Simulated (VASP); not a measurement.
Set up this calculation in VASP 6.6.1, as the native input.

| Quantity | Value |
| --- | --- |
| Task | single point |
| Functional | r2SCAN |
| Potentials or basis | VASP PAW PBE potentials, release 64 (Rb_sv, Na_pv, As, Br) |
| Cutoff | 520 eV |
| k mesh | 3 × 3 × 3 |
| Occupations | gaussian, width 0.01 eV |
| Spin | no spin polarisation |
| Dipole correction | no |
| Further INCAR settings | ALGO = Normal; EDIFF = 1e-06; NBANDS = 47 |

The system is Rb2NaAsBr6.

```
Rb Na As Br
1.0
     0.00000    5.59046    5.59046
     5.59046    0.00000    5.59046
     5.59046    5.59046    0.00000
Rb Na As Br
2 1 1 6
Direct
  0.75000 0.75000 0.75000
  0.25000 0.25000 0.25000
  0.50000 0.50000 0.50000
  0.00000 0.00000 0.00000
  0.76150 0.23850 0.23850
  0.23850 0.23850 0.76150
  0.23850 0.76150 0.76150
  0.23850 0.76150 0.23850
  0.76150 0.23850 0.76150
  0.76150 0.76150 0.23850
```

The cell comes from a database or a generator and needn't be the stable form of this composition.

The input as run:

POSCAR

```
Rb2NaAsBr6
1.0
    0.0000000000      5.5904630000      5.5904630000
    5.5904630000      0.0000000000      5.5904630000
    5.5904630000      5.5904630000      0.0000000000
Rb Na As Br
2 1 1 6
Direct
    0.7500000000      0.7500000000      0.7500000000
    0.2500000000      0.2500000000      0.2500000000
    0.5000000000      0.5000000000      0.5000000000
    0.0000000000      0.0000000000      0.0000000000
    0.7615020000      0.2384980000      0.2384980000
    0.2384980000      0.2384980000      0.7615020000
    0.2384980000      0.7615020000      0.7615020000
    0.2384980000      0.7615020000      0.2384980000
    0.7615020000      0.2384980000      0.7615020000
    0.7615020000      0.7615020000      0.2384980000
```

INCAR.step1

```
SYSTEM = Rb2NaAsBr6
PREC     = Accurate       ! precision mode
ENCUT    = 520            ! plane-wave cutoff, eV
ISMEAR   = 0              ! smearing method
SIGMA    = 0.01           ! smearing width, eV
LREAL    = .False.        ! projectors in reciprocal space
LASPH    = .True.         ! aspherical terms in the spheres
NELM     = 80             ! most SCF steps
NBANDS   = 47             ! bands
GGA      = PE             ! functional
ALGO     = Normal         ! electronic algorithm
EDIFF    = 1E-4           ! SCF threshold, eV
LWAVE    = .True.         ! write WAVECAR
LCHARG   = .False.        ! write CHGCAR
```

INCAR.step2

```
SYSTEM = Rb2NaAsBr6
PREC     = Accurate       ! precision mode
ENCUT    = 520            ! plane-wave cutoff, eV
EDIFF    = 1E-6           ! SCF threshold, eV
ISMEAR   = 0              ! smearing method
SIGMA    = 0.01           ! smearing width, eV
LREAL    = .False.        ! projectors in reciprocal space
LASPH    = .True.         ! aspherical terms in the spheres
NELM     = 80             ! most SCF steps
ALGO     = Normal         ! electronic algorithm
ISIF     = 2              ! what is computed and relaxed
LWAVE    = .False.        ! write WAVECAR
LCHARG   = .False.        ! write CHGCAR
METAGGA  = R2SCAN         ! meta-GGA
LMIXTAU  = .True.       
NBANDS   = 47             ! bands
ISTART   = 1
```

KPOINTS

```
regular mesh
0
Gamma
  3 3 3
  0 0 0
```

Potentials or basis: VASP PAW PBE potentials, release 64 (Rb_sv, Na_pv, As, Br).

Launch:

```sh
$ cat potpaw_PBE.64/Rb_sv/POTCAR potpaw_PBE.64/Na_pv/POTCAR potpaw_PBE.64/As/POTCAR potpaw_PBE.64/Br/POTCAR > POTCAR
$ cp INCAR.step1 INCAR
$ mpirun -np 1 vasp_std > vasp.out
$ cp INCAR.step2 INCAR
$ mpirun -np 1 vasp_std > vasp.out
```

Results of the run:

- Pressure: -0.9 GPa
- Largest force: 0.048 eV/Å
- Band gap on the k mesh: 2.95 eV, indirect (least direct gap 3.24 eV)

Caveat: the PAW data sets were made with another functional, which shifts forces and pressure a little; an odd mesh through Γ misses points on the zone boundary, where band edges often lie.

Wall time 3.5 min on 1 thread of AMD EPYC 9R45 96-Core Processor (Zen 5), with other jobs on the host, peak memory 0.55 GiB.
